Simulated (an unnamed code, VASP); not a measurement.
# Cross-check of MoP2 (Cmc2_1) between VASP and the unnamed code

Aim: how closely do two programs agree when they are given the same cell, functional and k mesh? The cell is taken from a series of runs on this material, whose earlier steps may have relaxed, scaled, displaced or heated it; both programs get it as it stands.

Program: the unnamed code. Level of theory: plane waves, with VASP 6.6.1 beside it; PBE. Results are calculated unless marked as measured.

**1. The starting structure**

The structure is orthorhombic, space group Cmc2_1 (No. 36). Conventional cell: a = 3.163 Å, b = 11.197 Å, c = 4.994 Å, α = 90.00°, β = 90.00°, γ = 90.00°. Nearest to Mo lie 7 P at 2.48 to 2.51 Å. Nearest to P lie 1 P at 2.15 Å and 4 Mo at 2.48 to 2.49 Å. Nearest to P lie 1 P at 2.15 Å and 3 Mo at 2.50 to 2.51 Å. Farther neighbours are not listed.

**2. The unnamed code: relaxation of cell and atoms, PBE**

The unnamed code runs on its default PAW (the set named soft_2) files.

The relaxed volume is the usual yardstick between codes: in a stiff, nearly cubic crystal its relative difference is about their pressure difference at one cell divided by the bulk modulus.

File input.yaml:

```yaml
crystal:
  lattice:
    - [1.5816963, -5.5984783, 0.0]
    - [1.5816963, 5.5984783, 0.0]
    - [0.0, 0.0, 4.9944229]
  atoms:
    - { symbol: Mo, position: [0.90647496, 0.09352504, 0.49906604] }
    - { symbol: Mo, position: [0.09352504, 0.90647496, 0.99906604] }
    - { symbol: P, position: [0.5691203, 0.4308797, 0.38022744] }
    - { symbol: P, position: [0.4308797, 0.5691203, 0.88022744] }
    - { symbol: P, position: [0.29964667, 0.70035333, 0.19570753] }
    - { symbol: P, position: [0.70035333, 0.29964667, 0.69570753] }
basis:
  ecutwfc: 420
  xc_grid: 2
hamiltonian:
  xc: pbe
kpoints:
  mp_grid: { grid: [13, 13, 8] }
scf:
  occupations: { method: fermi_dirac, width: 0.05 }
  max_iter: 150
output:
  forces: true
  stress: true
relax:
  f_tol: 0.01
  max_steps: 60
  cell: {}
checkpoint:
  write: "../pbe.run"
  compress: false
  write_wavefunctions: false
  write_every: 100000
```

On the command line:

```console
$ dft run input.yaml --threads 1 --pin off --max-ram 2355MiB --backend cpu --events-out ev --progress --plain --runs-dir out
```

Numbers of over 12 decimals in the logs are rounded to 6 here.

What it wrote:

```text
Engine: dft, x86_64-unknown-linux-gnu
Pseudopotentials: kind: paw
Pseudopotential: Mo, paw, valence charge 14, recommended cutoff 420 eV (normal), Mo.paw
Pseudopotential: P, paw, valence charge 5, recommended cutoff 420 eV (normal), P.paw
Functional definition: PBE
  parameter kappa = 0.804
  parameter beta = 0.066725
  exchange = pbe_x(kappa = kappa, mu = beta*pi^2/3)
  correlation = pbe_c(beta = beta)
Crystal: 6 atoms, lattice volume = 88.452 Å³
Basis set: ecut = 420 eV, 1743 PW (Γ), exchange–correlation on 80×80×72 points (8 copies of the dense FFT grid, shifted against one another)
Bands: 30, of which v1, the nominal top of the filled ones, is band 24 counted from 1 (23 counted from 0)
Symmetry: 4 space group operations
Space group: Cmc21 (ITA 36), of the structure as read, at distance tolerance 4.5e-5 Å
k-points: 245 of 1352 (time reversal used)
Non-local potential: Mo, projectors of the file, l = 0: 3, l = 1: 2, l = 2: 2, l = 3: 1
Non-local potential: P, projectors of the file, l = 0: 2, l = 1: 2, l = 2: 2
PAW form: soft (Blöchl's): semilocal exchange-correlation on the pseudo side does not see the compensation charge
PAW one-centre angular grid: Mo, 590 points (default); XC on 64 Gauss nodes
PAW one-centre angular grid: P, 110 points (default); XC on 64 Gauss nodes
Initial density: superposition of atomic densities (neutral atoms: chi_scale 0, normalization atom), corrected by the library's trained network
Initial wavefunctions: pseudopotential atomic-orbital guess
Functional: x = pbe(κ = 0.804, μ = 0.219515), c = pbe(β = 0.066725)
SCF iter   1: F=—  HF=-12938.039037 eV  |F-HF|=—  |Δ(HF+E_count)|=         —  Δρ=6.53e-3  dr2=2.45e-2  ethr=1.77e-3  ⟨swp⟩=6.5  Hψ=35136  notcnv=0
preconditioner: auto → Kerker (q_TF=auto, 2.464 Å⁻¹)  [metal: Δε(μ)=0.018 eV  Ē_g=7.479 eV  σ=0.050 eV  W_gap=0.09  n_scr=22 (ndim 8)  ℏωp=22.3 eV  f_vac=0.000  D(μ)=0.97/eV (n_scr^D=4)]
SCF iter   2: F=—  HF=-12938.039443 eV  |F-HF|=—  |Δ(HF+E_count)|=   4.06e-4  Δρ=3.52e-3  dr2=6.71e-3  ethr=5.10e-5  ⟨swp⟩=1.5  Hψ=9577  notcnv=0  defer=7
SCF iter   3: F=—  HF=-12938.039979 eV  |F-HF|=—  |Δ(HF+E_count)|=   5.37e-4  Δρ=5.24e-4  dr2=2.61e-4  ethr=1.40e-5  ⟨swp⟩=2.6  Hψ=11708  notcnv=0  defer=7
SCF iter   4: F=—  HF=-12938.039955 eV  |F-HF|=—  |Δ(HF+E_count)|=   2.42e-5  Δρ=1.22e-4  dr2=1.37e-5  ethr=5.44e-7  ⟨swp⟩=2.2  Hψ=10739  notcnv=0  defer=7
SCF iter   5: F=—  HF=-12938.039952 eV  |F-HF|=—  |Δ(HF+E_count)|=   2.94e-6  Δρ=2.48e-5  dr2=6.85e-7  ethr=2.85e-8  ⟨swp⟩=2.6  Hψ=11497  notcnv=0  defer=7
SCF iter   6: F=-12938.039952 eV  HF=-12938.039952 eV  |F-HF|=6.42e-10  |Δ(HF+E_count)|=   8.24e-8  Δρ=5.66e-6  dr2=3.20e-8  ethr=2.08e-10  ⟨swp⟩=4.0  Hψ=24515  notcnv=0
SCF 1 converged in 6 iterations: F = -12938.039952 eV  dr2 = 3.20e-8
  greatest PAW one-centre occupation: 0.998 electrons in one spin orbital (limit 2), on the Mo atom at site 1 (counted from 0), in its partial waves of l = 0
relax step   1: F+E_penalty+E_count = -12938.03995227 eV  Δ(F+E_penalty+E_count) = +0.000e0 eV  max|allowed force component| = 2.984e-1 eV/Å  Δτ_max = 0.0000 Å  P = +1.326 GPa  Ω = 88.452 Å³  (6 SCF iters, dr2 threshold 1.00e-7 eV, accepted)
[...]
relax step   3: F+E_penalty+E_count = -12938.04766106 eV  Δ(F+E_penalty+E_count) = -4.635e-3 eV  max|allowed force component| = 4.591e-2 eV/Å  Δτ_max = 0.0122 Å  P = -0.003 GPa  Ω = 88.844 Å³  energy of the carried Pulay correction = -8.714e-5 eV  (6 SCF iters, dr2 threshold 6.00e-7 eV, accepted)
[...]
relax step   4: F+E_penalty+E_count = -12938.04789015 eV  Δ(F+E_penalty+E_count) = -2.291e-4 eV  max|allowed force component| = 9.804e-3 eV/Å  Δτ_max = 0.0033 Å  P = +0.066 GPa  Ω = 88.820 Å³  energy of the carried Pulay correction = -8.194e-5 eV  (6 SCF iters, dr2 threshold 1.32e-7 eV, accepted)
[...]
relax step   5: F+E_penalty+E_count = -12938.04793822 eV  Δ(F+E_penalty+E_count) = -4.807e-5 eV  max|allowed force component| = 3.740e-3 eV/Å  Δτ_max = 0.0009 Å  P = -0.009 GPa  Ω = 88.844 Å³  energy of the carried Pulay correction = -8.731e-5 eV  (6 SCF iters, dr2 threshold 1.19e-7 eV, accepted)
[...]
relax step   6: F+E_penalty+E_count = -12938.04802487 eV  Δ(F+E_penalty+E_count) = -8.665e-5 eV  max|allowed force component| = 3.751e-3 eV/Å  Δτ_max = 0.0000 Å  P = -0.008 GPa  Ω = 88.844 Å³  stress off target by 4.85e-2 GPa  SCF on the basis re-selected at this cell (its energy is not comparable with the rows above)  (7 SCF iters)
basis re-selected at this cell: Δ(F+E_penalty+E_count) = -8.665e-5 eV, ΔP = +0.001 GPa vs the last step (what re-selecting the basis moved, of the pressure what is left beyond the Pulay correction that the steps carried, after the strain that the cell walked since its last selection, with what the two solves' SCF thresholds leave and, on support functions, any second-order correction that the steps lacked; it is no m [...]
SCF converged after 7 iterations
Free energy (F): -12938.048025 eV
Harris-Foulkes:  -12938.048025 eV  (|F-HF|=3.64e-12)
Internal energy: -12938.039879 eV  (E = F + TS)
E sigma→0 (E₀):  -12938.043952 eV
Entropy (-TS):   -0.008146 eV (-1.358 meV/atom)
Fermi energy:    14.468631 eV
--- Per-component energies (eV) ---
  E_band       = -142.489660
  E_kinetic    = 1174.546934
  E_local      = -2536.758492  (includes V_loc(G=0)·N_el)
  E_nonlocal   = 418.784567
  E_hartree    = 913.740331
  E_xc         = -618.342557
  E_vxc        = -708.590754  (∫ρ·V_xc dr)
  E_paw        = -8679.867290  (= ΣΔE_a)
  E_vpaw       = -317.952686  (= ΣTr[D̂ρ^β])
  E_aug_tail   = 0.000109  (compensation charges beyond the density's cutoff)
  E_ewald      = -3610.143481
  E_smearing   = -0.008146  (= −TS)
  E_closure    = 0.000000  (closes the sum)
  Σ components = -12938.048025   (vs F -12938.048025, Δ=0.00e0)
--- Forces (eV/Å), atoms counted from 1 ---
  atom   1  Mo     0.00000000     0.00075844     0.00274464
  atom   2  Mo     0.00000000    -0.00075844     0.00274464
  atom   3  P      0.00000000    -0.00312359    -0.00163491
  atom   4  P      0.00000000     0.00312359    -0.00163491
  atom   5  P      0.00000000    -0.00375078    -0.00110976
  atom   6  P      0.00000000     0.00375078    -0.00110976
  max |Σ_I F_I| component: 6.70e-8 eV/Å
--- Stress (GPa, compression-positive) ---
       -0.020604      -0.000000      -0.000000
       -0.000000      -0.048462       0.000000
       -0.000000       0.000000       0.045482
  P = ⅓ Tr σ = -0.0079 GPa (-0.079 kbar)
--- Relaxed structure (5 steps of the walk, 5 accepted, 1 SCFs on fresh bases) ---
  F+E_penalty+E_count = -12938.04802487 eV   max|allowed force component| = 3.751e-3 eV/Å   (the final SCF, on the basis selected at the relaxed cell)
  cell:  # Å, volume = 88.8444 Å³
    - [1.580702, -5.614225, 0.0]
    - [1.580702, 5.614225, 0.0]
    - [0.0, 0.0, 5.005648]
  atoms:
    - { symbol: Mo, position: [0.906629, 0.093371, 0.498319] }
    - { symbol: Mo, position: [0.093371, 0.906629, 0.998319] }
    - { symbol: P, position: [0.569386, 0.430614, 0.380059] }
    - { symbol: P, position: [0.430614, 0.569386, 0.880059] }
    - { symbol: P, position: [0.298094, 0.701906, 0.196623] }
    - { symbol: P, position: [0.701906, 0.298094, 0.696623] }
```

Elapsed: 3 min, on 1 thread of Intel Xeon Platinum 8488C (Sapphire Rapids), shared host; peak memory 0.82 GiB.

**3. VASP: relaxation of cell and atoms, PBE**

The same cell, functional, mesh and smearing now go to VASP, with its own data sets.

Lines of VASP's logs that name or quote its potential files are left out.

File INCAR:

```
SYSTEM = MoP2
PREC = Accurate
ENCUT = 500
EDIFF = 1E-07
NELM = 120
ISMEAR = -1
SIGMA = 0.05
LREAL = .FALSE.
ALGO = Normal
GGA = PE
NBANDS = 30
LASPH = .TRUE.
LORBIT = 11
LWAVE = .FALSE.
LCHARG = .FALSE.
ISIF = 3
IBRION = 2
NSW = 80
EDIFFG = -0.005
GGA_COMPAT = .FALSE.
NELMIN = 4
KPAR = 2
```

File POSCAR:

```
MoP2
1.0
    1.5816960000     -5.5984780000      0.0000000000
    1.5816960000      5.5984780000      0.0000000000
    0.0000000000      0.0000000000      4.9944230000
Mo P
2 4
Direct
    0.9064749384      0.0935250616      0.4990660583
    0.0935250616      0.9064749384      0.9990659582
    0.5691203038      0.4308796962      0.3802275058
    0.4308796962      0.5691203038      0.8802274056
    0.2996466182      0.7003533818      0.1957074921
    0.7003533818      0.2996466182      0.6957075922
```

File KPOINTS:

```
Automatic mesh
0
Gamma
13 13 8
0 0 0
```

Potentials, in the order of the species: Mo_sv and P (PBE family, release 64).

On the command line:

```console
$ mpirun -np 2 vasp_std
```

What it wrote:

```text
[banner, memory and clock lines left out]
running    2 mpi-ranks, on    1 nodes
 distrk:  each k-point on    1 cores,    2 groups
 distr:  one band on    1 cores,    1 groups

 POSCAR found type information on POSCAR MoP
 POSCAR found :  2 types and       6 ions
 LDA part: xc-table for (Slater+PW92), standard interpolation
 POSCAR, INCAR and KPOINTS ok, starting setup
 FFT: planning ... GRIDC
 FFT: planning ... GRID_SOFT
 FFT: planning ... GRID
 WAVECAR not read
 entering main loop
       N       E                     dE             d eps       ncg     rms          rms(c)
DAV:   1     0.374272320065E+03    0.37427E+03   -0.26379E+04 15732   0.149E+03
DAV:   2    -0.293087117448E+02   -0.40358E+03   -0.38909E+03 17054   0.390E+02
DAV:   3    -0.481910822057E+02   -0.18882E+02   -0.18241E+02 19324   0.714E+01
DAV:   4    -0.485284844911E+02   -0.33740E+00   -0.33536E+00 18030   0.920E+00
DAV:   5    -0.485360882690E+02   -0.76038E-02   -0.75977E-02 18516   0.129E+00    0.297E+01
DAV:   6    -0.471060773274E+02    0.14300E+01   -0.14412E+01 17166   0.210E+01    0.792E+00
DAV:   7    -0.467402829303E+02    0.36579E+00   -0.38006E+00 16476   0.108E+01    0.783E+00
DAV:   8    -0.466288459602E+02    0.11144E+00   -0.43812E-01 16956   0.435E+00    0.115E+00
DAV:   9    -0.466292113172E+02   -0.36536E-03   -0.43905E-02 19300   0.971E-01    0.402E-01
DAV:  10    -0.466288060661E+02    0.40525E-03   -0.42618E-03 17390   0.422E-01    0.125E-01
DAV:  11    -0.466288185094E+02   -0.12443E-04   -0.39220E-04 17326   0.128E-01    0.307E-02
DAV:  12    -0.466288221226E+02   -0.36133E-05   -0.31780E-05 17470   0.334E-02    0.148E-02
DAV:  13    -0.466288216802E+02    0.44246E-06   -0.67294E-06 18070   0.170E-02    0.590E-03
DAV:  14    -0.466288220608E+02   -0.38061E-06   -0.70414E-07 15484   0.511E-03    0.176E-03
DAV:  15    -0.466288218986E+02    0.16223E-06   -0.83213E-08 11010   0.176E-03    0.672E-04
DAV:  16    -0.466288219227E+02   -0.24150E-07   -0.27710E-08 10152   0.984E-04
   1 F= -.46628822E+02 E0= -.46624778E+02  d E =-.466288E+02
[...]
2 F= -.46626530E+02 E0= -.46622460E+02  d E =0.229242E-02
[...]
3 F= -.46634091E+02 E0= -.46630038E+02  d E =-.526927E-02
[...]
4 F= -.46635229E+02 E0= -.46631207E+02  d E =-.113763E-02
[...]
5 F= -.46635248E+02 E0= -.46631231E+02  d E =-.115672E-02
[...]
6 F= -.46635622E+02 E0= -.46631568E+02  d E =-.373777E-03
[...]
7 F= -.46635641E+02 E0= -.46631577E+02  d E =-.393176E-03
 curvature:  -0.79 expect dE=-0.558E-04 dE for cont linesearch -0.526E-08
 trial: gam= 0.10154 g(F)=  0.301E-04 g(S)=  0.407E-04 ort = 0.245E-05 (trialstep = 0.968E+00)
 search vector abs. value=  0.806E-04
 bond charge predicted
       N       E                     dE             d eps       ncg     rms          rms(c)
DAV:   1    -0.466358247125E+02   -0.18361E-03   -0.12855E-02 14730   0.894E-01    0.117E-01
DAV:   2    -0.466357099622E+02    0.11475E-03   -0.85072E-04 16942   0.209E-01    0.371E-02
DAV:   3    -0.466356808304E+02    0.29132E-04   -0.77640E-05 17542   0.539E-02    0.189E-02
DAV:   4    -0.466356743025E+02    0.65279E-05   -0.23675E-05 16988   0.339E-02    0.849E-03
DAV:   5    -0.466356750564E+02   -0.75389E-06   -0.15798E-06 19214   0.722E-03    0.586E-03
DAV:   6    -0.466356756844E+02   -0.62797E-06   -0.16761E-07 11474   0.223E-03    0.168E-03
DAV:   7    -0.466356759445E+02   -0.26015E-06   -0.35395E-08  9120   0.115E-03    0.456E-04
DAV:   8    -0.466356759609E+02   -0.16350E-07   -0.70742E-09  8328   0.531E-04
   8 F= -.46635676E+02 E0= -.46631598E+02  d E =-.348770E-04
 trial-energy change:   -0.000035  1 .order   -0.000034   -0.000069    0.000001
 step:   0.9538(harm=  0.9526)  dis= 0.00063  next Energy=   -46.635676 (dE=-0.349E-04)
 reached required accuracy - stopping structural energy minimisation
```

Hardware: 2 MPI ranks of Intel Xeon Platinum 8488C (Sapphire Rapids), shared host.

From OUTCAR (step 3):

```text
ion  position               nearest neighbor table
   1  0.906  0.094  0.499-   3 2.48   3 2.48   4 2.49   4 2.49   5 2.50   5 2.50   6 2.51   2 3.26
                             2 3.26
   2  0.094  0.906  0.999-   4 2.48   4 2.48   3 2.49   3 2.49   6 2.50   6 2.50   5 2.51   1 3.26
                             1 3.26
   3  0.569  0.431  0.380-   6 2.15   1 2.48   1 2.48   2 2.49   2 2.49   4 2.94   4 2.94
   4  0.431  0.569  0.880-   5 2.15   2 2.48   2 2.48   1 2.49   1 2.49   3 2.94   3 2.94
   5  0.300  0.700  0.196-   4 2.15   1 2.50   1 2.50   2 2.51
   6  0.700  0.300  0.696-   3 2.15   2 2.50   2 2.50   1 2.51

  LATTYP: Found a base centered orthorhombic cell.
 ALAT       =     3.1633920000
 B/A-ratio  =     3.5395411002
 C/A-ratio  =     1.5788188754

 Subroutine GETGRP returns: Found  4 space group operations
 (whereof  2 operations were pure point group operations)

The static configuration has the point symmetry C_1h.
 The point group associated with its full space group is C_2v.

 Found    245 irreducible k-points:

   k-points           NKPTS =    245   k-points in BZ     NKDIM =    245   number of bands    NBANDS=     30

   dimension x,y,z NGX =    42 NGY =   42 NGZ =   36
   dimension x,y,z NGXF=    84 NGYF=   84 NGZF=   72

   ENCUT  =  500.0 eV  36.75 Ry    6.06 a.u.  10.61 10.61  9.11*2*pi/ulx,y,z

   NELECT =      48.0000    total number of electrons

 k-points in reciprocal lattice and weights: Automatic mesh
   0.00000000  0.00000000  0.00000000       0.001
   0.07692308  0.00000000  0.00000000       0.003
   0.15384615  0.00000000  0.00000000       0.003
   0.23076923  0.00000000  0.00000000       0.003
   0.30769231  0.00000000  0.00000000       0.003
   0.38461538  0.00000000  0.00000000       0.003
   0.46153846  0.00000000  0.00000000       0.003
   0.07692308  0.07692308  0.00000000       0.001
   0.15384615  0.07692308  0.00000000       0.003
[...]
0.46153846  0.46153846  0.50000000       0.001
  -0.46153846  0.46153846  0.50000000       0.001

 average (electrostatic) potential at core
       1 -71.1091       2 -71.1091       3 -78.7163       4 -78.7163       5 -78.4359
       6 -78.4359

 E-fermi :  10.5723

 k-point     1 :       0.0000    0.0000    0.0000
  band No.  band energies     occupation
    ...
     20       8.3046      2.00000
     21       8.6103      2.00000
     22       9.1683      2.00000
     23       9.4795      2.00000
     24       9.7115      2.00000
     25      10.9202      0.00190
     26      11.5997      0.00000
     27      11.8683      0.00000
     28      12.3684      0.00000
     29      13.0794      0.00000
    ...

 k-point     2 :       0.0769    0.0000    0.0000
  band No.  band energies     occupation
    ...
     20       8.2762      2.00000
     21       8.5594      2.00000
     22       9.1432      2.00000
     23       9.5698      2.00000
     24       9.8346      2.00000
     25      11.0996      0.00005
     26      11.6472      0.00000
     27      11.8565      0.00000
     28      12.4082      0.00000
     29      13.0229      0.00000
    ...

 k-point     3 :       0.1538    0.0000    0.0000
  band No.  band energies     occupation
    ...
     20       8.1023      2.00000
     21       8.4350      2.00000
     22       8.9381      2.00000
     23       9.7304      2.00000
     24      10.1152      1.99979
     25      11.2949      0.00000
     26      11.4422      0.00000
     27      12.2335      0.00000
     28      12.4079      0.00000
     29      13.1298      0.00000
    ...

  Total        0.0297491      0.0103614      0.0220230      0.0000000      0.0000000      0.0000000
  in kB        0.5365680      0.1868820      0.3972174      0.0000000      0.0000000      0.0000000
  external PRESSURE =       0.3735558 kB  Pullay stress =       0.0000000 kB

  energy-cutoff  :      500.00
  volume of cell :       88.83
      direct lattice vectors                 reciprocal lattice vectors
     1.580660286 -5.613488452  0.000000000     0.316323504 -0.089071173  0.000000000
     1.580660286  5.613488452  0.000000000     0.316323504  0.089071173  0.000000000
     0.000000000  0.000000000  5.005623347     0.000000000  0.000000000  0.199775319

 POSITION                                       TOTAL-FORCE (eV/Angst)
 -----------------------------------------------------------------------------------
      1.58066     -4.56507      2.49473         0.000000     -0.004165     -0.002218
      1.58066      4.56507      4.99754         0.000000      0.004165     -0.002218
      1.58066     -0.77969      1.90341         0.000000     -0.000629     -0.002057
      1.58066      0.77969      4.40622         0.000000      0.000629     -0.002057
      1.58066      2.26531      0.98291         0.000000      0.001438      0.004275
      1.58066     -2.26531      3.48572         0.000000     -0.001438      0.004275
 -----------------------------------------------------------------------------------
    total drift:                               -0.000000      0.000611     -0.000074

  FREE ENERGIE OF THE ION-ELECTRON SYSTEM (eV)
  ---------------------------------------------------
  free  energy   TOTEN  =       -46.6356759609 eV

  energy  without entropy=      -46.6275202267  energy(sigma->0) =      -46.63159809

 reached required accuracy - stopping structural energy minimisation

 total charge
# of ion       s       p       d       tot
------------------------------------------
    1        2.279   6.198   4.090  12.566
    2        2.279   6.198   4.090  12.566
    3        1.032   1.443   0.000   2.475
    4        1.032   1.443   0.000   2.475
    5        1.044   1.430   0.000   2.474
    6        1.044   1.430   0.000   2.474
--------------------------------------------------
tot          8.708  18.143   8.179  35.031

[... 3 further parts left out ...]
```

The run keeps the 4 symmetry operations of its start, so it cannot find a distortion of lower symmetry.

**4. Side by side**

Known differences besides the potentials themselves: the cutoff is 420 eV in the unnamed code and 500 eV in VASP; the unnamed code adds a Pulay correction to the stress that steers its cell, VASP none. Total energies have different zeros and are not compared.

Both answers:

| quantity | unnamed code | VASP | difference |
| --- | --- | --- | --- |
| volume (Å³) | 88.84 | 88.83 | +0.02 % |
| edge a after relaxation, in the typed setting (Å) | 5.832 | 5.832 | +0.01 % |
| edge c after relaxation, in the typed setting (Å) | 5.006 | 5.006 | +0.00 % |

**5. Outcome**

| Quantity | Value |
| --- | --- |
| difference in volume (relaxation of cell and atoms, PBE) | 0.016 % |

**Reading.** The difference in volume is 0.016 % (relaxation of cell and atoms, PBE), within the 1.2 % picked in this series as the mark of a large difference, as far as the stopping tolerances let one tell. How closely two codes agree says nothing of how well the functional describes the real material.

[Lines on the potential files, build, host, timing and source positions are cut from VASP's logs without a mark.]

[Logs are printed without paths, hosts, clocks, repeated set-up lines and the standing remarks that a program may print on its own settings, such as how far it seeks lower states.]

[Hosts, paths, dates, database ids (printed as entryN), source tags and the programs' standing remarks are cut or masked in the printed files.]

[VASP runs that did not converge can be left out without a line of their own.]
